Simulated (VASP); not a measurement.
# A VASP study of FeP (r2SCAN): structure first, properties next, part 2 of 2

Aim: relax FeP, then compute properties on the relaxed cell. The start is a cell from a database of measured crystal structures.

VASP 6.6.1; r2SCAN, spin-polarised from a ferromagnetic start; plane waves and PAW (Fe, P).

Still holding for the runs below: The magnetic state follows from one typed start and may not be the lowest. Experiment finds antiferromagnetic order in this phase (a transition is listed at 120 K, arxiv:2003.10968), so this ferromagnetic run describes another state. The k-mesh is coarse for a metal.

So far, moment of the cell, from the last line of the log (μB): step 2 (full relaxation (r2SCAN)) 1.94; step 6 (total and projected DOS (r2SCAN)) 1.96.

## 7. Field gradients at the nuclei (r2SCAN)

Field gradients probe how far the charge around each nucleus departs from cubic symmetry; LASPH keeps the non-spherical terms inside the spheres.

INCAR reads:

```
SYSTEM = FeP
PREC = Accurate
ENCUT = 400
EDIFF = 1E-07
NELM = 100
ISMEAR = 0
SIGMA = 0.05
LREAL = .FALSE.
ALGO = Normal
METAGGA = R2SCAN
LASPH = .TRUE.
NBANDS = 40
ISPIN = 2
MAGMOM = 0.545 0.545 0.545 0.545 -0.023 -0.023 -0.023 -0.023
LMAXMIX = 4
LORBIT = 11
LWAVE = .FALSE.
LCHARG = .FALSE.
KPAR = 4
LEFG = .TRUE.
```

POSCAR reads:

```
FeP
1.0
    5.1333193509      0.0000000000      0.0000000000
    0.0000000000      3.0389749313      0.0000000000
    0.0000000000      0.0000000000      5.7100372204
Fe P
4 4
Direct
    0.0011990440      0.7500000000      0.2014574604
    0.9988009560      0.2500000000      0.7985425396
    0.4988009560      0.2500000000      0.7014574604
    0.5011990440      0.7500000000      0.2985425396
    0.8096038199      0.7500000000      0.5674199186
    0.1903961801      0.2500000000      0.4325800814
    0.6903961801      0.2500000000      0.0674199186
    0.3096038199      0.7500000000      0.9325800814
```

KPOINTS reads:

```
Automatic mesh
0
Gamma
4 6 4
0 0 0
```

The projector-augmented-wave data sets are Fe and P (PBE family, release 64).

The run is started by

```sh
$ mpirun -np 4 vasp_std
```

It took 75 s on 4 MPI ranks of Intel Xeon 6975P-C (Granite Rapids), shared host; peak memory 1.1 GiB.

This step gave:

```yaml
scf_cycles: 19
bands: 40
irreducible_k_points: 36
free_energy_toten: -96.6853 eV
fermi_energy: 9.772 eV
pressure: -0.04337 GPa
moment_of_the_cell_from_the_last_line_of_the_log: 1.941 μB
```

Electric field gradients, by row:

```tsv
atom	Vxx (V/Å²)	Vyy (V/Å²)	Vzz (V/Å²)	asymmetry
Fe1	-45.03	-3.822	48.85	0.844
Fe2	-45.03	-3.822	48.85	0.844
Fe3	-45.03	-3.822	48.85	0.844
Fe4	-45.03	-3.822	48.85	0.844
P5	35.51	20.21	-55.72	0.275
P6	35.51	20.21	-55.72	0.275
P7	35.51	20.21	-55.72	0.275
P8	35.51	20.21	-55.72	0.275
```

The largest gradient, -55.72 V/Å², sits on P5 and like sites; the stable nuclei of P have no quadrupole moment in their ground state, so NMR and NQR don't see it.

## 8. Volume scan with r2SCAN

An equation of state needs energies on both sides of the minimum, all on one mesh and cutoff.

INCAR, as its differences from that of step 7:

```diff
@@ -3,3 +3,3 @@
 ENCUT = 400
-EDIFF = 1E-07
+EDIFF = 1E-06
 NELM = 100
@@ -19,2 +19,2 @@
 KPAR = 4
-LEFG = .TRUE.
+ISIF = 2
```

POSCAR, as its differences from that of step 7:

```diff
@@ -2,5 +2,5 @@
 1.0
-    5.1333193509      0.0000000000      0.0000000000
-    0.0000000000      3.0389749313      0.0000000000
-    0.0000000000      0.0000000000      5.7100372204
+    5.0285283277      0.0000000000      0.0000000000
+    0.0000000000      2.9769376274      0.0000000000
+    0.0000000000      0.0000000000      5.5934731414
 Fe P
```

KPOINTS is that of step 7.

The run is started by

```sh
$ mpirun -np 4 vasp_std
```

The job ended after 61 s (4 MPI ranks; peak memory 1 GiB; 3.5 min of CPU time).

The scan keeps the cell's shape and the fractional positions fixed.

Numbers from this step:

```yaml
scf_cycles: 17
free_energy_toten: -96.4089 eV
energy_at_zero_smearing: -96.4081 eV
fermi_energy: 10.72 eV
pressure: 16.89 GPa
moment_of_the_cell_from_the_last_line_of_the_log: 1.926 μB
```

Force by atom:

```tsv
atom	x (eV/Å)	y (eV/Å)	z (eV/Å)	size
Fe1	-0.151	0.000	-0.219	0.266
Fe2	0.151	0.000	0.219	0.266
Fe3	0.151	0.000	-0.219	0.266
Fe4	-0.151	0.000	0.219	0.266
P5	0.171	0.000	-0.055	0.180
P6	-0.171	0.000	0.055	0.180
P7	-0.171	0.000	-0.055	0.180
P8	0.171	0.000	0.055	0.180
```

The pressure here is 16.89 GPa.

## 9. Volume scan with r2SCAN (run 2)

INCAR is that of step 8.

POSCAR, as its differences from that of step 8:

```diff
@@ -2,5 +2,5 @@
 1.0
-    5.0285283277      0.0000000000      0.0000000000
-    0.0000000000      2.9769376274      0.0000000000
-    0.0000000000      0.0000000000      5.5934731414
+    5.0639416658      0.0000000000      0.0000000000
+    0.0000000000      2.9979026677      0.0000000000
+    0.0000000000      0.0000000000      5.6328650951
 Fe P
```

KPOINTS is that of step 8.

The run is started by

```sh
$ mpirun -np 4 vasp_std
```

The job ended after 67 s (4 MPI ranks; peak memory 1 GiB).

This step gave:

- free energy (TOTEN): -96.5651 eV
- energy at zero smearing: -96.5645 eV
- Fermi energy: 10.39 eV
- pressure: 10.60 GPa
- moment of the cell, from the last line of the log: 1.937 μB

Force by atom:

```tsv
atom	x (eV/Å)	y (eV/Å)	z (eV/Å)	size
Fe1	-0.095	0.000	-0.144	0.173
Fe2	0.095	0.000	0.144	0.173
Fe3	0.095	0.000	-0.144	0.173
Fe4	-0.095	0.000	0.144	0.173
P5	0.110	0.000	-0.036	0.116
P6	-0.110	0.000	0.036	0.116
P7	-0.110	0.000	-0.036	0.116
P8	0.110	0.000	0.036	0.116
```

The pressure falls from 16.89 to 10.60 GPa.

The run ends at a pressure of 10.60 GPa, with forces up to 0.17 eV/Å.

## 10. Volume scan with r2SCAN (run 3)

INCAR is that of step 9.

POSCAR, as its differences from that of step 9:

```diff
@@ -2,5 +2,5 @@
 1.0
-    5.0639416658      0.0000000000      0.0000000000
-    0.0000000000      2.9979026677      0.0000000000
-    0.0000000000      0.0000000000      5.6328650951
+    5.0988665051      0.0000000000      0.0000000000
+    0.0000000000      3.0185785118      0.0000000000
+    0.0000000000      0.0000000000      5.6717136682
 Fe P
```

KPOINTS is that of step 9.

The run is started by

```sh
$ mpirun -np 4 vasp_std
```

Wall time 67 s (4 MPI ranks); peak memory 1.1 GiB.

The pressure falls from 10.60 to 4.97 GPa.

The run ends at a pressure of 4.97 GPa, with forces up to 0.083 eV/Å.

## 11. Volume scan with r2SCAN (run 4)

INCAR is that of step 10.

POSCAR, as its differences from that of step 10:

```diff
@@ -2,5 +2,5 @@
 1.0
-    5.0988665051      0.0000000000      0.0000000000
-    0.0000000000      3.0185785118      0.0000000000
-    0.0000000000      0.0000000000      5.6717136682
+    5.1333193509      0.0000000000      0.0000000000
+    0.0000000000      3.0389749313      0.0000000000
+    0.0000000000      0.0000000000      5.7100372204
 Fe P
```

KPOINTS is that of step 10.

The run is started by

```sh
$ mpirun -np 4 vasp_std
```

Elapsed: 70 s, on 4 MPI ranks; peak memory 1.1 GiB.

The pressure falls from 4.97 to -0.06 GPa, so it vanishes between these two volumes.

## 12. Volume scan with r2SCAN (run 5)

INCAR is that of step 11.

POSCAR, as its differences from that of step 11:

```diff
@@ -2,5 +2,5 @@
 1.0
-    5.1333193509      0.0000000000      0.0000000000
-    0.0000000000      3.0389749313      0.0000000000
-    0.0000000000      0.0000000000      5.7100372204
+    5.1673158340      0.0000000000      0.0000000000
+    0.0000000000      3.0591011796      0.0000000000
+    0.0000000000      0.0000000000      5.7478531385
 Fe P
```

KPOINTS is that of step 11.

The run is started by

```sh
$ mpirun -np 4 vasp_std
```

The job ended after 69 s (4 MPI ranks; peak memory 1.1 GiB).

The pressure falls from -0.06 to -4.50 GPa.

The run ends at a pressure of -4.50 GPa, with forces up to 0.073 eV/Å.

## 13. Volume scan with r2SCAN (run 6)

INCAR is that of step 12.

POSCAR, as its differences from that of step 12:

```diff
@@ -2,5 +2,5 @@
 1.0
-    5.1673158340      0.0000000000      0.0000000000
-    0.0000000000      3.0591011796      0.0000000000
-    0.0000000000      0.0000000000      5.7478531385
+    5.2008707732      0.0000000000      0.0000000000
+    0.0000000000      3.0789660296      0.0000000000
+    0.0000000000      0.0000000000      5.7851779060
 Fe P
```

KPOINTS is that of step 12.

The run is started by

```sh
$ mpirun -np 4 vasp_std
```

It took 66 s on 4 MPI ranks; peak memory 1.1 GiB.

The pressure falls from -4.50 to -8.46 GPa.

The run ends at a pressure of -8.46 GPa, with forces up to 0.14 eV/Å.

## 14. Volume scan with r2SCAN (run 7)

A prediction first. A least-squares parabola for the 6 pressures of evenly scaled cells so far, P = -0.06 -237.1 t +592 t² GPa with t = ln(V/V₁) and V₁ the volume at scale 1, gives -11.86 GPa at t = +0.0583.

INCAR is that of step 13.

POSCAR, as its differences from that of step 13:

```diff
@@ -2,5 +2,5 @@
 1.0
-    5.2008707732      0.0000000000      0.0000000000
-    0.0000000000      3.0789660296      0.0000000000
-    0.0000000000      0.0000000000      5.7851779060
+    5.2339982318      0.0000000000      0.0000000000
+    0.0000000000      3.0985778070      0.0000000000
+    0.0000000000      0.0000000000      5.8220271664
 Fe P
```

KPOINTS is that of step 13.

The run is started by

```sh
$ mpirun -np 4 vasp_std
```

The job ended after 70 s (4 MPI ranks; peak memory 1.1 GiB; 4.1 min of CPU time).

The pressure falls from -8.46 to -11.92 GPa. The parabola predicted -11.86 GPa, +0.06 GPa off.

## 15. Side by side

Times are for 4 MPI ranks of Intel Xeon 6975P-C (Granite Rapids), shared host. The runs compared:

```tsv
no.	volume scale	energy above the lowest point (meV/atom)	pressure (GPa)	time	memory (GiB)
1	0.94	34.56	16.89	61 s	1.0
2	0.96	15.02	10.60	67 s	1.0
3	0.98	3.8	4.970	67 s	1.1
4	1	0	-0.05798	70 s	1.1
5	1.02	2.8	-4.499	69 s	1.1
6	1.04	11.47	-8.456	66 s	1.1
7	1.06	25.28	-11.92	70 s	1.1
```

## 16. Fit for r2SCAN

This step: Birch-Murnaghan fit, r2SCAN; plane waves and PAW (VASP 6.6.1).

No new run; the numbers come from the runs before.

Numbers from this step:

- pressure derivative of the bulk modulus: 4.942
- r.m.s. error of the fit: 9.99e-6 eV/atom
- minimum inside the sampled range: yes
- bulk modulus: 235.3 GPa
- equilibrium volume of the fit: 11.15 Å³/atom

The energy above the fitted minimum by volume:

```tsv
volume (Å³/atom)	energy above the fitted minimum (eV/atom)
10.466	0.0346
10.689	0.0150
10.912	0.00380
11.135	-1.0e-6
11.357	0.00280
11.580	0.0115
11.803	0.0253
```

The fit over cells of fixed shape and fractional positions puts the volume +0.11 % from the relaxed one. At a finite cutoff and mesh the minimum of the energy and the zero of the stress don't quite coincide, and the relaxation stops at a threshold. The atoms bear forces along the scan, since they were held; freeing them would lower the modulus.

## 17. Total energy, forces and stress (r2SCAN) with a changed input

This step: r2SCAN, spin-polarised from a ferromagnetic start; plane waves and PAW (Fe, P) (VASP 6.6.1).

A single point gives energy, forces and stress at these settings. Some settings are moved from the usual, to see what they do.

INCAR, as its differences from that of step 14:

```diff
@@ -3,6 +3,6 @@
 ENCUT = 400
-EDIFF = 1E-06
+EDIFF = 1E-04
 NELM = 100
-ISMEAR = 0
-SIGMA = 0.05
+ISMEAR = -5
+SIGMA = 0.02
 LREAL = .FALSE.
@@ -20 +20,2 @@
 ISIF = 2
+ADDGRID = .TRUE.
```

POSCAR, as its differences from that of step 14:

```diff
@@ -2,5 +2,5 @@
 1.0
-    5.2339982318      0.0000000000      0.0000000000
-    0.0000000000      3.0985778070      0.0000000000
-    0.0000000000      0.0000000000      5.8220271664
+    5.1333193509      0.0000000000      0.0000000000
+    0.0000000000      3.0389749313      0.0000000000
+    0.0000000000      0.0000000000      5.7100372204
 Fe P
```

KPOINTS is that of step 14.

The run is started by

```sh
$ mpirun -np 4 vasp_std
```

It took 59 s on 4 MPI ranks; peak memory 1.3 GiB.

The run converged, and its energy and pressure stay near those of the sound run.

Against the sound run on this cell (volume scan with r2SCAN) the energy at zero smearing moves by +0.9 meV an atom and the pressure by -0.16 GPa.

Settings moved from the usual: ISMEAR = -5, SIGMA = 0.02, ADDGRID = True and EDIFF = 0.0001.

With tetrahedra SIGMA is not used.

## 18. Summary of results

```json
{
 "relaxed volume": "11.13 Å³/atom",
 "relaxed conventional cell a, b, c": "5.133, 3.039, 5.710 Å",
 "space group after relaxing, within 0.02 Å": "Pnma (No. 62)",
 "moment of the cell (6×9×5 mesh)": "1.96 μB",
 "largest site moment (6×9×5 mesh)": "0.549 μB on Fe1",
 "band gap": "none, a metal",
 "DOS at the Fermi level": "2.12 states/eV/cell",
 "largest field gradient Vzz": "-55.72 V/Å² on P5",
 "bulk modulus from the fit": "235 GPa",
 "volume from the fit": "11.1 Å³/atom"
}
```

In words: With r2SCAN, FeP relaxes to 11.13 Å³/atom in space group Pnma, comes out as a metal, keeps moments of up to 0.549 μB (6×9×5 mesh) and has a bulk modulus of 235 GPa at fixed shape and positions, an upper bound. Against the listed cell the volume lies -4.2 % (a -1.0 %, b -1.7 %, c -1.4 %). Band structure (r2SCAN), spin up: Of the bands kept, 2 cross the Fermi level on this path. Band structure (r2SCAN), spin down: Of the bands kept, 3 cross the Fermi level on this path. The scan held shape and positions, so its modulus is an upper bound, and a miss against the measured one is not the functional's alone. The k-sampling is coarse for a metal, so the Fermi level, moments, pressures and the shape of the cell carry errors. Only the typed magnetic starts were tried, so the magnetic ground state may differ and with it the other results. Only ferromagnetic starts were used, while the crystal orders antiferromagnetically, so what depends on the order belongs to another state. No search among competing phases was made, and a listed structure need not be the one stable at ambient conditions. All values are for a static lattice at zero temperature.

Computed beside measured:

| quantity | measured | r2SCAN |
| --- | --- | --- |
| moment of Fe (spin part, within the PAW sphere) (μB) | 0.4 | 0.55 (+37.3 %) |

Measured values from arxiv:2201.10358 (2022).

Verdict: The moment of Fe is off by +37.3 %.

[Lines on the potential files, build, host, timing and source positions are cut from VASP's logs without a mark.]

[Logs are printed without paths, hosts, clocks, repeated set-up lines and the standing remarks that a program may print on its own settings, such as how far it seeks lower states.]

[Hosts, paths, dates, database ids (printed as entryN), source tags and the programs' standing remarks are cut or masked in the printed files.]

[A measured line is paired with the nearest computed mode of its activity, which favours agreement.]

[In band tables of VASP the shares of atoms and orbitals are scaled to a sum of 1 inside the atoms' spheres.]
